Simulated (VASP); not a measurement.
# Fe2As (P1) in VASP: reference runs

How does Fe2As come out in PBE? The cell is run as given.

Everything below comes from runs of VASP 6.6.1. Logs are shortened: lines on timing, memory, paths and dates and some standing lists are left out, and cuts for length are marked.

**1. The cell of the first run**

The typed cell holds 6 atoms: a = 3.627 Å, b = 3.627 Å, c = 5.973 Å, α = 90.00°, β = 90.00°, γ = 90.00°.

**2. Single point, PBE, collinear spin, ferromagnetic start (atom 2 moved 0.30 Å)**

File INCAR:

```
  PREC = Accurate
  ENCUT = 520
  EDIFF = 1E-7
  ISMEAR = -1
  SIGMA = 0.05
  LREAL = False
  LASPH = True
  NELM = 100
  ALGO = Normal
  ISIF = 2
  LWAVE = False
  LCHARG = True
  ISPIN = 2
  MAGMOM = 3 3 3 3 0 0
  LORBIT = 11
  LMAXMIX = 4
  GGA = PE
  LELF = True
  LVHAR = True
  NBANDS = 34
```

File KPOINTS:

```
Automatic mesh
0
Gamma
  7 7 5
```

File POSCAR:

```
Fe2As
1.0
    3.6270000000      0.0000000000      0.0000000000
    0.0000000000      3.6270000000      0.0000000000
    0.0000000000      0.0000000000      5.9730000000
Fe As
4 2
Direct
    0.0106135300      0.9925096600      0.9971983100
    0.4469323600      0.5374517000      0.0140084500
    0.0106135300      0.4925096600      0.3271983100
    0.5106135300      0.9925096600      0.6671983100
    0.0106135300      0.4925096600      0.7321983100
    0.5106135300      0.9925096600      0.2621983100
```

Potentials or basis: VASP PAW PBE potentials, release 64 (Fe, As).

The run is started by

```
> cat potpaw_PBE.64/Fe/POTCAR potpaw_PBE.64/As/POTCAR > POTCAR
> mpirun -np 1 vasp_std > vasp.out
```

OUTCAR:

```text
PREC = Accurate
   ENCUT = 520
   EDIFF = 1E-7
   ISMEAR = -1
   LREAL = False
   LASPH = True
   NELM = 100
   ISIF = 2
   ISPIN = 2
   LORBIT = 11
   GGA = PE

 ion  position               nearest neighbor table
   1  0.011  0.993  0.997-   2 2.29   5 2.41   6 2.41   5 2.41   6 2.41   2 2.53   2 2.63   3 2.68
                             4 2.68   4 2.68   3 2.68   2 2.85
   2  0.447  0.537  0.014-   6 2.23   1 2.29   5 2.32   3 2.46   6 2.48   1 2.53   1 2.63   5 2.65
                             4 2.66   3 2.78   1 2.85   4 2.87
   3  0.011  0.493  0.327-   5 2.42   2 2.46   6 2.59   6 2.59   6 2.59   6 2.59   1 2.68   1 2.68
                             2 2.78
   4  0.511  0.993  0.667-   6 2.42   5 2.59   5 2.59   5 2.59   5 2.59   2 2.66   1 2.68   1 2.68
                             2 2.87
   5  0.011  0.493  0.732-   2 2.32   1 2.41   1 2.41   3 2.42   4 2.59   4 2.59   4 2.59   4 2.59
                             2 2.65
   6  0.511  0.993  0.262-   2 2.23   1 2.41   1 2.41   4 2.42   2 2.48   3 2.59   3 2.59   3 2.59
                             3 2.59

  LATTYP: Found a simple tetragonal cell.
 ALAT       =     3.6270000000
 C/A-ratio  =     1.6468155500

  Lattice vectors:

 A1 = (   3.6270000000,   0.0000000000,   0.0000000000)
 A2 = (   0.0000000000,   3.6270000000,   0.0000000000)
 A3 = (   0.0000000000,   0.0000000000,   5.9730000000)

Analysis of symmetry for initial positions (statically):
=====================================================================
 Subroutine PRICEL returns:
 Original cell was already a primitive cell.

 Routine SETGRP: Setting up the symmetry group for a
 simple tetragonal supercell.

 Subroutine GETGRP returns: Found  1 space group operations
 (whereof  1 operations were pure point group operations)
 out of a pool of 16 trial point group operations.

The static configuration has the point symmetry C_1 .

Analysis of symmetry for dynamics (positions and initial velocities):
=====================================================================
 Subroutine PRICEL returns:
 Original cell was already a primitive cell.

 Routine SETGRP: Setting up the symmetry group for a
 simple tetragonal supercell.

 Subroutine GETGRP returns: Found  1 space group operations
 (whereof  1 operations were pure point group operations)
 out of a pool of 16 trial point group operations.

The dynamic configuration has the point symmetry C_1 .

Analysis of structural, dynamic, and magnetic symmetry:
=====================================================================
 Subroutine PRICEL returns:
 Original cell was already a primitive cell.

 Routine SETGRP: Setting up the symmetry group for a
 simple tetragonal supercell.

 Subroutine GETGRP returns: Found  1 space group operations
 (whereof  1 operations were pure point group operations)
 out of a pool of 16 trial point group operations.

The overall configuration has the point symmetry C_1 .

 Subroutine INISYM returns: Found  1 space group operations
 (whereof  1 operations are pure point group operations),
 and found     1 'primitive' translations

----------------------------------------------------------------------------------------

                                     Primitive cell

  volume of cell :      78.5756

  direct lattice vectors                    reciprocal lattice vectors
     3.627000000  0.000000000  0.000000000     0.275709953  0.000000000  0.000000000
     0.000000000  3.627000000  0.000000000     0.000000000  0.275709953  0.000000000
     0.000000000  0.000000000  5.973000000     0.000000000  0.000000000  0.167420057

  length of vectors
     3.627000000  3.627000000  5.973000000     0.275709953  0.275709953  0.167420057

  position of ions in fractional coordinates (direct lattice)
     0.010613530  0.992509660  0.997198310
     0.446932360  0.537451700  0.014008450
     0.010613530  0.492509660  0.327198310
     0.510613530  0.992509660  0.667198310
     0.010613530  0.492509660  0.732198310
     0.510613530  0.992509660  0.262198310

  ion indices of the primitive-cell ions
   primitive index   ion index
                 1           1
                 2           2
                 3           3
                 4           4
                 5           5
                 6           6

----------------------------------------------------------------------------------------

 KPOINTS: Automatic mesh

Automatic generation of k-mesh.
 Grid dimensions read from file:
 generate k-points for:    7    7    5

 Generating k-lattice:

  Cartesian coordinates                     Fractional coordinates (reciprocal lattice)
     0.039387136  0.000000000  0.000000000     0.142857143  0.000000000  0.000000000
     0.000000000  0.039387136  0.000000000     0.000000000  0.142857143  0.000000000
     0.000000000  0.000000000  0.033484011     0.000000000  0.000000000  0.200000000

  Length of vectors
     0.039387136  0.039387136  0.033484011

  Shift w.r.t. Gamma in fractional coordinates (k-lattice)
     0.000000000  0.000000000  0.000000000

 Subroutine IBZKPT returns following result:
 ===========================================

 Found    123 irreducible k-points:

 Following reciprocal coordinates:
            Coordinates               Weight
  0.000000  0.000000  0.000000      1.000000
  0.142857  0.000000  0.000000      2.000000
  0.000000  0.142857  0.000000      2.000000
  0.285714  0.000000  0.000000      2.000000
  0.000000  0.285714  0.000000      2.000000
  0.428571  0.000000  0.000000      2.000000
[... 16 lines left out ...]
  0.285714  0.428571  0.000000      2.000000
  0.428571  0.428571  0.000000      2.000000
 [... further k-points ...]
   k-points           NKPTS =    123   k-points in BZ     NKDIM =    123   number of bands    NBANDS=     34
   number of dos      NEDOS =    301   number of ions     NIONS =      6
   total plane-waves  NPLWV =  37632
   dimension x,y,z NGX =    28 NGY =   28 NGZ =   48
   dimension x,y,z NGXF=    56 NGYF=   56 NGZF=   96
   ions per type =               4   2
   NGX,Y,Z   is equivalent  to a cutoff of  12.83, 12.83, 13.36 a.u.
   NGXF,Y,Z  is equivalent  to a cutoff of  25.67, 25.67, 26.72 a.u.
 SYSTEM =  unknown system
   PREC   = accura    normal or accurate (medium, high low for compatibility)
   ISTART =      0    job   : 0-new  1-cont  2-samecut
   ICHARG =      2    charge: 1-file 2-atom 10-const
   ISPIN  =      2    spin polarized calculation?
   LNONCOLLINEAR =      F non collinear calculations
   LSORBIT =      F    spin-orbit coupling
   LASPH  =      T    aspherical Exc in radial PAW
   ENCUT  =  520.0 eV  38.22 Ry    6.18 a.u.   6.74  6.74 11.11*2*pi/ulx,y,z
   NELM   =    100;   NELMIN=  2; NELMDL= -5     # of ELM steps
   EDIFF  = 0.1E-06   stopping-criterion for ELM
   LREAL  =      F    real-space projection
   EDIFFG = 0.1E-05   stopping-criterion for IOM
   NSW    =      0    number of steps for IOM
   IBRION =     -1    ionic relax: 0-MD 1-quasi-New 2-CG
   NFREE  =      0    steps in history (QN), initial steepest desc. (CG)
   ISIF   =      2    stress and relaxation
   ISYM   =      2    0-nonsym 1-usesym 2-fastsym
   POTIM  = 0.5000    time-step for ionic-motion
   TEBEG  =    0.0;   TEEND  =   0.0 temperature during run
   PSTRESS=    0.0 pullay stress
   NELECT =      42.0000    total number of electrons
   NUPDOWN=      -1.0000    fix difference up-down
   EMIN   =  10.00;   EMAX   =-10.00  energy-range for DOS
   EFERMI =   0.00;   METHOD = LEGACY
   ISMEAR =    -1;   SIGMA  =   0.05  broadening in eV -4-tet -1-fermi 0-gaus
   EFERMI_NEDOS =   21; number of points for ismear=-14 and -15
   IALGO  =     38    algorithm
   IMIX   =      4    mixing-type and parameters
     AMIX     =   0.40;   BMIX     =  1.00
     AMIX_MAG =   1.60;   BMIX_MAG =  1.00
  volume/ion in A,a.u.               =      13.10        88.38
  Fermi-wavevector in a.u.,A,eV,Ry     =   1.328603  2.510697 24.016830  1.765187
  Thomas-Fermi vector in A             =   2.457829
   LORBIT       =     11    0 simple, 1 ext, 2 COOP (PROOUT), +10 PAW based schemes
   GGA     = PE    functional components
   LHFCALC =     F    Hartree Fock is set to
   AEXX    =    0.0000 exact exchange contribution
   IVDW    =     0    specifies the selected vdW correction
   LEPSILON=     F    determine dielectric tensor
   LRPA    =     F    only Hartree local field effects (RPA)
 spin polarized calculation
  energy-cutoff  :      520.00
  volume of cell :       78.58
 maximum number of plane-waves:      2140
   NGX = 13   NGY = 13   NGZ = 23

 number of electron      42.0000000 magnetization      12.0000000

 number of electron      42.0000009 magnetization       6.8198577

 Free energy of the ion-electron system (eV)
  ---------------------------------------------------
  ext. energy  EPLUGINS =         0.00000000
  ---------------------------------------------------
  free energy    TOTEN  =       -42.30192075 eV

  energy without entropy =      -42.24764572  energy(sigma->0) =      -42.27478323

 E-fermi :   7.0927     XC(G=0): -12.2852

 val. band max:        7.0919296233   @ k =  -0.2857   0.2857   0.0000
 cond. band min:       7.0929126587   @ k =  -0.2857   0.1429  -0.2000
 fundamental gap:      0.0009830354
 Fermi energy:         7.0927276077

 spin component 1

 k-point     1 :       0.0000    0.0000    0.0000
  band No.  band energies     occupation
      1      -6.7905      1.00000
      2      -5.0876      1.00000
      3      -0.0168      1.00000
      4       2.1078      1.00000
      5       2.4188      1.00000
      6       2.6006      1.00000
[... 25 lines left out ...]
     32      13.8881      0.00000
     33      13.9545      0.00000

 k-point     2 :       0.1429    0.0000    0.0000
  band No.  band energies     occupation
      1      -6.6070      1.00000
      2      -5.0019      1.00000
      3       0.1696      1.00000
      4       2.0562      1.00000
      5       2.2821      1.00000
      6       2.4317      1.00000
[... 784 lines left out ...]
 k-point    24 :       0.4286    0.4286    0.0000
  band No.  band energies     occupation
      1      -4.7003      1.00000
      2      -4.5144      1.00000
      3       0.5460      1.00000
      4       0.6702      1.00000
      5       2.1059      1.00000
      6       2.3623      1.00000
[... 25 lines left out ...]
     32      12.1132      0.00000
     33      17.0569      0.00000

 [... further k-points ...]

 spin component 2

 k-point     1 :       0.0000    0.0000    0.0000
  band No.  band energies     occupation
      1      -6.8074      1.00000
      2      -5.1026      1.00000
      3       0.0912      1.00000
      4       2.8112      1.00000
      5       3.1108      1.00000
      6       3.2468      1.00000
[... 25 lines left out ...]
     32      14.3830      0.00000
     33      14.4914      0.00000

 k-point     2 :       0.1429    0.0000    0.0000
  band No.  band energies     occupation
      1      -6.6260      1.00000
      2      -5.0197      1.00000
      3       0.2892      1.00000
      4       2.5838      1.00000
      5       2.8157      1.00000
      6       3.1206      1.00000
[... 784 lines left out ...]
 k-point    24 :       0.4286    0.4286    0.0000
  band No.  band energies     occupation
      1      -4.6997      1.00000
      2      -4.5201      1.00000
      3       0.6889      1.00000
      4       0.7666      1.00000
      5       2.4907      1.00000
      6       2.7657      1.00000
[... 25 lines left out ...]
     32      12.8830      0.00000
     33      17.3220      0.00000

 [... further k-points ...]

 [bands above 33 left out]

------------------------ aborting loop because EDIFF is reached ----------------------------------------

  FORCE on cell =-STRESS in cart. coord.  units (eV):
  Direction    XX          YY          ZZ          XY          YZ          ZX
  --------------------------------------------------------------------------------------
  -------------------------------------------------------------------------------------
  Total        0.1225251      0.6441960     -0.3779860     -0.0806636      1.4681512      1.0620048
  in kB        2.4983197     13.1353299     -7.7072353     -1.6447529     29.9359987     21.6545645
  external PRESSURE =       2.6421381 kB  Pullay stress =       0.0000000 kB

 VOLUME and BASIS-vectors are now :
 -----------------------------------------------------------------------------
  energy-cutoff  :      520.00
  volume of cell :       78.58
      direct lattice vectors                 reciprocal lattice vectors
     3.627000000  0.000000000  0.000000000     0.275709953  0.000000000  0.000000000
     0.000000000  3.627000000  0.000000000     0.000000000  0.275709953  0.000000000
     0.000000000  0.000000000  5.973000000     0.000000000  0.000000000  0.167420057

 POSITION                                       TOTAL-FORCE (eV/Angst)
 -----------------------------------------------------------------------------------
      0.03850      3.59983      5.95627        -1.217990      0.882916     -0.027653
      1.62102      1.94934      0.08367         1.888827     -1.865910     -0.897586
      0.03850      1.78633      1.95436        -0.244352     -0.182062      0.015706
      1.85200      3.59983      3.98518         0.229277      0.051226      0.158229
      0.03850      1.78633      4.37342        -0.867628     -0.070137     -0.231278
      1.85200      3.59983      1.56611         0.211866      1.183966      0.982583
 -----------------------------------------------------------------------------------
    total drift:                               -0.000296     -0.000379     -0.000325

  FREE ENERGIE OF THE ION-ELECTRON SYSTEM (eV)
  ---------------------------------------------------
  free  energy   TOTEN  =       -42.3019207468 eV

  energy  without entropy=      -42.2476457218  energy(sigma->0) =      -42.27478323

 total charge

# of ion       s       p       d       tot
------------------------------------------
    1        0.428   0.567   6.471   7.467
    2        0.443   0.585   6.493   7.521
    3        0.366   0.402   6.321   7.089
    4        0.353   0.384   6.311   7.048
    5        1.185   1.550   0.113   2.848
    6        1.183   1.575   0.124   2.882
--------------------------------------------------
tot          3.958   5.064  25.833  34.855

 magnetization (x)

# of ion       s       p       d       tot
------------------------------------------
    1       -0.003  -0.011   1.133   1.118
    2       -0.002  -0.010   1.240   1.228
    3        0.018   0.004   2.311   2.332
    4        0.019   0.004   2.307   2.330
    5        0.008  -0.070  -0.005  -0.067
    6        0.007  -0.071  -0.004  -0.067
--------------------------------------------------
tot          0.046  -0.153   6.982   6.875
```

Wall time 6.7 min (1 thread of Intel Xeon 6975P-C (Granite Rapids), shared host); peak memory 0.55 GiB.

What came out:

```yaml
Free_energy: -42.3019 eV
Pressure: 0.3 GPa
Largest_force: 2.803 eV/Å
Band_gap_on_the_k_mesh: none (metal or under the smearing width)
Net_moment: 6.82 μB per cell
Site_moments: Fe +1.12, +1.23, +2.33; As -0.07 μB
Valence_electrons_inside_the_program's_atomic_spheres: Fe 7.47, 7.52, 7.09, 7.05; As 2.85, 2.88
```

Forces on the atoms (eV/Å):
```
Fe  -1.218  0.883 -0.028
Fe   1.889 -1.866 -0.898
Fe  -0.244 -0.182  0.016
Fe   0.229  0.051  0.158
As  -0.868 -0.070 -0.231
As   0.212  1.184  0.983
```

Levels at points of the mesh, in eV from the Fermi level:
Spin up:
| k point | band 22 | band 23 | band 24 | band 25 | band 26 | band 27 |
| --- | --- | --- | --- | --- | --- | --- |
| (0.00, 0.00, 0.00) | -0.85 | -0.68 | -0.54 | 0.24 | 1.32 | 1.86 |
Spin down:
| k point | band 15 | band 16 | band 17 | band 18 | band 19 | band 20 | band 21 | band 22 |
| --- | --- | --- | --- | --- | --- | --- | --- | --- |
| (0.00, 0.00, 0.00) | -0.90 | -0.41 | -0.14 | -0.11 | 0.31 | 0.47 | 0.59 | 0.70 |

Caveat: only a ferromagnetic start was run, and an antiferromagnetic order may lie lower in energy; forces of over 1 eV/Å show positions far from the minimum, so gaps and moduli don't describe the material at rest.
